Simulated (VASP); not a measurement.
# Si (P6_3/mmc) in VASP: notebook, part 2 of 2

VASP 6.6.1. Earlier steps stand in the parts before.

## 3. Single point, PBE

This run uses another cell than the first one, of 14.44 Å³/atom.

File INCAR:

```
SYSTEM = Si
PREC = Accurate ; ENCUT = 520
EDIFF = 1E-6 ; ISMEAR = -1
SIGMA = 0.15 ; LREAL = .False.
LASPH = .True. ; NELM = 60
ALGO = Normal ; ISIF = 2
LWAVE = .False. ; LCHARG = .True.
GGA = PE ; LELF = .True.
LVHAR = .True. ; NBANDS = 11
```

File KPOINTS:

```
regular mesh
0
Gamma
  14 14 7
  0 0 0
```

File POSCAR:

```
Si
1.0
    2.6585382579      0.0000000000      0.0000000000
   -1.3292691289      2.3023616683      0.0000000000
    0.0000000000      0.0000000000      4.7196763162
Si
2
Direct
    0.3333333333      0.6666666667      0.2500000000
    0.6666666667      0.3333333333      0.7500000000
```

Potentials or basis: VASP PAW PBE potentials, release 64 (Si).

Started as:

```console
$ cat potpaw_PBE.64/Si/POTCAR > POTCAR
$ mpirun -np 1 vasp_std > vasp.out
```

OUTCAR:

```text
SYSTEM = Si
   PREC = Accurate
   ENCUT = 520
   EDIFF = 1E-6
   ISMEAR = -1
   LREAL = .False.
   LASPH = .True.
   NELM = 60
   ISIF = 2
   GGA = PE

 ion  position               nearest neighbor table
   1  0.333  0.667  0.250-   2 2.82   2 2.82   2 2.82   2 2.82   2 2.82   2 2.82
   2  0.667  0.333  0.750-   1 2.82   1 2.82   1 2.82   1 2.82   1 2.82   1 2.82

  LATTYP: Found a hexagonal cell.
 ALAT       =     2.6585382579
 C/A-ratio  =     1.7752899745

  Lattice vectors:

 A1 = (   2.6585382579,   0.0000000000,   0.0000000000)
 A2 = (  -1.3292691289,   2.3023616683,   0.0000000000)
 A3 = (   0.0000000000,   0.0000000000,   4.7196763162)

Analysis of symmetry for initial positions (statically):
=====================================================================
 Subroutine PRICEL returns:
 Original cell was already a primitive cell.

 Routine SETGRP: Setting up the symmetry group for a
 hexagonal supercell.

 Subroutine GETGRP returns: Found 24 space group operations
 (whereof 12 operations were pure point group operations)
 out of a pool of 24 trial point group operations.

The static configuration has the point symmetry D_3d.
 The point group associated with its full space group is D_6h.

Analysis of symmetry for dynamics (positions and initial velocities):
=====================================================================
 Subroutine PRICEL returns:
 Original cell was already a primitive cell.

 Routine SETGRP: Setting up the symmetry group for a
 hexagonal supercell.

 Subroutine GETGRP returns: Found 24 space group operations
 (whereof 12 operations were pure point group operations)
 out of a pool of 24 trial point group operations.

The dynamic configuration has the point symmetry D_3d.
 The point group associated with its full space group is D_6h.

 Subroutine INISYM returns: Found 24 space group operations
 (whereof 12 operations are pure point group operations),
[... 115 lines left out ...]
     AMIX     =   0.40;   BMIX     =  1.00
     AMIX_MAG =   1.60;   BMIX_MAG =  1.00
  volume/ion in A,a.u.               =      14.44        97.48
  Fermi-wavevector in a.u.,A,eV,Ry     =   1.067076  2.016481 15.492284  1.138651
  Thomas-Fermi vector in A             =   2.202681
   LORBIT       =      0    0 simple, 1 ext, 2 COOP (PROOUT), +10 PAW based schemes
   GGA     = PE    functional components
   LHFCALC =     F    Hartree Fock is set to
   AEXX    =    0.0000 exact exchange contribution
   IVDW    =     0    specifies the selected vdW correction
   LEPSILON=     F    determine dielectric tensor
   LRPA    =     F    only Hartree local field effects (RPA)
 non-spin polarized calculation
  energy-cutoff  :      520.00
  volume of cell :       28.89
 maximum number of plane-waves:       803
 NGX is ok and might be reduce to    20
   NGX =  9   NGY =  9   NGZ = 17

 number of electron       8.0000000 magnetization

 Free energy of the ion-electron system (eV)
  ---------------------------------------------------
  ext. energy  EPLUGINS =         0.00000000
  ---------------------------------------------------
  free energy    TOTEN  =        -9.86118985 eV

  energy without entropy =       -9.80067999  energy(sigma->0) =       -9.83093492

 E-fermi :  10.1935     XC(G=0): -11.1966

 val. band max:       10.1750810744   @ k =   0.1429   0.1429   0.4286
 cond. band min:      10.2149592063   @ k =   0.3571   0.0714   0.1429
 fundamental gap:      0.0398781319
 Fermi energy:        10.1935400848

 k-point     1 :       0.0000    0.0000    0.0000
  band No.  band energies     occupation
      1      -4.2930      2.00000
      2       1.4156      2.00000
      3       2.9122      2.00000
      4      19.2660      0.00000
      5      19.7734      0.00000
      6      19.7734      0.00000
      7      20.1482      0.00000
      8      20.9303      0.00000
      9      20.9303      0.00000
     10      24.0753      0.00000
     11      24.1684      0.00000
[... 309 lines left out ...]
 k-point    24 :       0.3571    0.2857    0.0000
  band No.  band energies     occupation
      1       3.8495      2.00000
      2       4.2658      2.00000
      3       6.0256      2.00000
      4       9.3192      1.99413
      5       9.8347      1.83243
      6      10.2763      0.73099
      7      11.1662      0.00305
      8      11.4342      0.00051
      9      13.9799      0.00000
     10      26.4327      0.00000
     11      26.8949      0.00000

 [... further k-points ...]
[... 5 lines left out ...]
  --------------------------------------------------------------------------------------
  -------------------------------------------------------------------------------------
  Total       -0.0106007     -0.0106007     -0.0029851     -0.0000000     -0.0000000      0.0000000
  in kB       -0.5879178     -0.5879178     -0.1655559     -0.0000000     -0.0000000      0.0000000
  external PRESSURE =      -0.4471305 kB  Pullay stress =       0.0000000 kB

 VOLUME and BASIS-vectors are now :
 -----------------------------------------------------------------------------
  energy-cutoff  :      520.00
  volume of cell :       28.89
      direct lattice vectors                 reciprocal lattice vectors
     2.658538258  0.000000000  0.000000000     0.376146552  0.217168313  0.000000000
    -1.329269129  2.302361668  0.000000000     0.000000000  0.434336627  0.000000000
     0.000000000  0.000000000  4.719676316     0.000000000  0.000000000  0.211878937

 POSITION                                       TOTAL-FORCE (eV/Angst)
 -----------------------------------------------------------------------------------
     -0.00000      1.53491      1.17992        -0.000000      0.000000      0.000000
      1.32927      0.76745      3.53976         0.000000     -0.000000      0.000000
 -----------------------------------------------------------------------------------
    total drift:                               -0.000000      0.000000     -0.000000

  FREE ENERGIE OF THE ION-ELECTRON SYSTEM (eV)
  ---------------------------------------------------
  free  energy   TOTEN  =        -9.8611898505 eV

  energy  without entropy=       -9.8006799944  energy(sigma->0) =       -9.83093492
```

OSZICAR:

```text
N       E                     dE             d eps       ncg     rms          rms(c)
DAV:   1     0.585412860212E+01    0.58541E+01   -0.34989E+03  2120   0.613E+02
DAV:   2    -0.945544320894E+01   -0.15310E+02   -0.14536E+02  2685   0.841E+01
DAV:   3    -0.990201863054E+01   -0.44658E+00   -0.44372E+00  2848   0.118E+01
DAV:   4    -0.990363090729E+01   -0.16123E-02   -0.16121E-02  2526   0.884E-01
DAV:   5    -0.990363712862E+01   -0.62213E-05   -0.62206E-05  2682   0.507E-02    0.383E+00
DAV:   6    -0.987641523280E+01    0.27222E-01   -0.83067E-03  2398   0.428E-01    0.212E+00
DAV:   7    -0.986127824921E+01    0.15137E-01   -0.15869E-02  2360   0.589E-01    0.149E-01
DAV:   8    -0.986119018852E+01    0.88061E-04   -0.24535E-04  2964   0.106E-01    0.149E-02
DAV:   9    -0.986118985046E+01    0.33806E-06   -0.37829E-06  2551   0.115E-02
   1 F= -.98611899E+01 E0= -.98309349E+01  d E =-.605099E-01
```

stdout:

```text
POSCAR found type information on POSCAR Si
 POSCAR found :  1 types and       2 ions
 scaLAPACK will be used
 LDA part: xc-table for (Slater+PW92), standard interpolation
 POSCAR, INCAR and KPOINTS ok, starting setup
 FFT: planning ... GRIDC
 FFT: planning ... GRID_SOFT
 FFT: planning ... GRID
 WAVECAR not read
 entering main loop
```

Wall time 13 s (1 thread of Intel Xeon Platinum 8488C (Sapphire Rapids), shared host); peak memory 0.14 GiB.

What came out:

| Property | Result |
| --- | --- |
| Free energy | -9.8612 eV |
| Pressure | 0.0 GPa |
| Band gap on the k mesh | zero (bands 4 and 5 overlap by 12.10 eV) |

## 4. Single point, r2SCAN+rVV10

This run uses another cell than the first one, of 13.70 Å³/atom.

File POSCAR:

```
Si
1.0
    2.6149531629      0.0000000000      0.0000000000
   -1.3074765815      2.2646158688      0.0000000000
    0.0000000000      0.0000000000      4.6271266651
Si
2
Direct
    0.3333333333      0.6666666667      0.2500000000
    0.6666666667      0.3333333333      0.7500000000
```

File INCAR.step1:

```
SYSTEM = Si
  PREC = Accurate
  ENCUT = 520
  ISMEAR = -1
  SIGMA = 0.15
  LREAL = .FALSE.
  LASPH = .TRUE.
  NELM = 100
  NBANDS = 11
  GGA = PE
  ALGO = Normal
  EDIFF = 1E-4
  LWAVE = .TRUE.
  LCHARG = .FALSE.
```

File INCAR.step2:

```
SYSTEM = Si
  PREC = Accurate
  ENCUT = 520
  EDIFF = 1E-7
  ISMEAR = -1
  SIGMA = 0.15
  LREAL = .FALSE.
  LASPH = .TRUE.
  NELM = 100
  ALGO = Normal
  ISIF = 2
  LWAVE = .FALSE.
  LCHARG = .FALSE.
  METAGGA = R2SCAN
  LMIXTAU = .TRUE.
  LUSE_VDW = .TRUE.
  IVDW_NL = 2
  BPARAM = 11.95
  CPARAM = 0.0093
  NBANDS = 11
  ISTART = 1
```

File KPOINTS:

```
regular mesh
0
G
  14 14 7
  0 0 0
```

Started as:

```console
$ cat potpaw_PBE.64/Si/POTCAR > POTCAR
$ cp INCAR.step1 INCAR
$ mpirun -np 1 vasp_std > vasp.out
$ cp INCAR.step2 INCAR
$ mpirun -np 1 vasp_std > vasp.out
```

Run time: 83 s. Hardware: 1 thread of Intel Xeon Platinum 8488C (Sapphire Rapids), shared host; peak memory 0.22 GiB.

It converged, with:

```yaml
Free_energy: -16.1020 eV
Pressure: 0.1 GPa
Band_gap_on_the_k_mesh: zero (bands 4 and 5 overlap by 13.63 eV)
```

Levels at points of the mesh, in eV from the Fermi level:
```csv
k point,band 1,band 2,band 3,band 4,band 5,band 6,band 7,band 8
"(0.00, 0.00, 0.00)",-15.94,-9.42,-8.23,10.35,10.71,10.71,10.72,11.70
"(0.50, 0.00, 0.00)",-8.74,-8.34,-2.55,-1.82,-1.79,-0.19,4.67,6.91
```

Caveat: the PAW data sets were made with another functional, which shifts forces and pressure a little.

## 5. The runs side by side

```tsv
level	cell	gap on the mesh (eV)	pressure (GPa)
PBEsol	a = 2.639, b = 2.639, c = 4.651 Å, angles 90.0, 90.0, 120.0°, 2 atoms	none	0.1
PBE	a = 2.659, b = 2.659, c = 4.720 Å, angles 90.0, 90.0, 120.0°, 2 atoms	none	0.0
r2SCAN+rVV10	a = 2.615, b = 2.615, c = 4.627 Å, angles 90.0, 90.0, 120.0°, 2 atoms	none	0.1
```

Alike in all rows: task single point; potentials or basis VASP PAW PBE potentials, release 64 (Si); no spin polarisation; k mesh 14 × 14 × 7; cutoff (eV) 520; smearing fermi-dirac 0.15 eV.

Caveats: the PAW data sets were made with another functional, which shifts forces and pressure a little (at least some runs).

Total energies depend on the potentials used, so only differences within one code and one set of settings carry meaning.
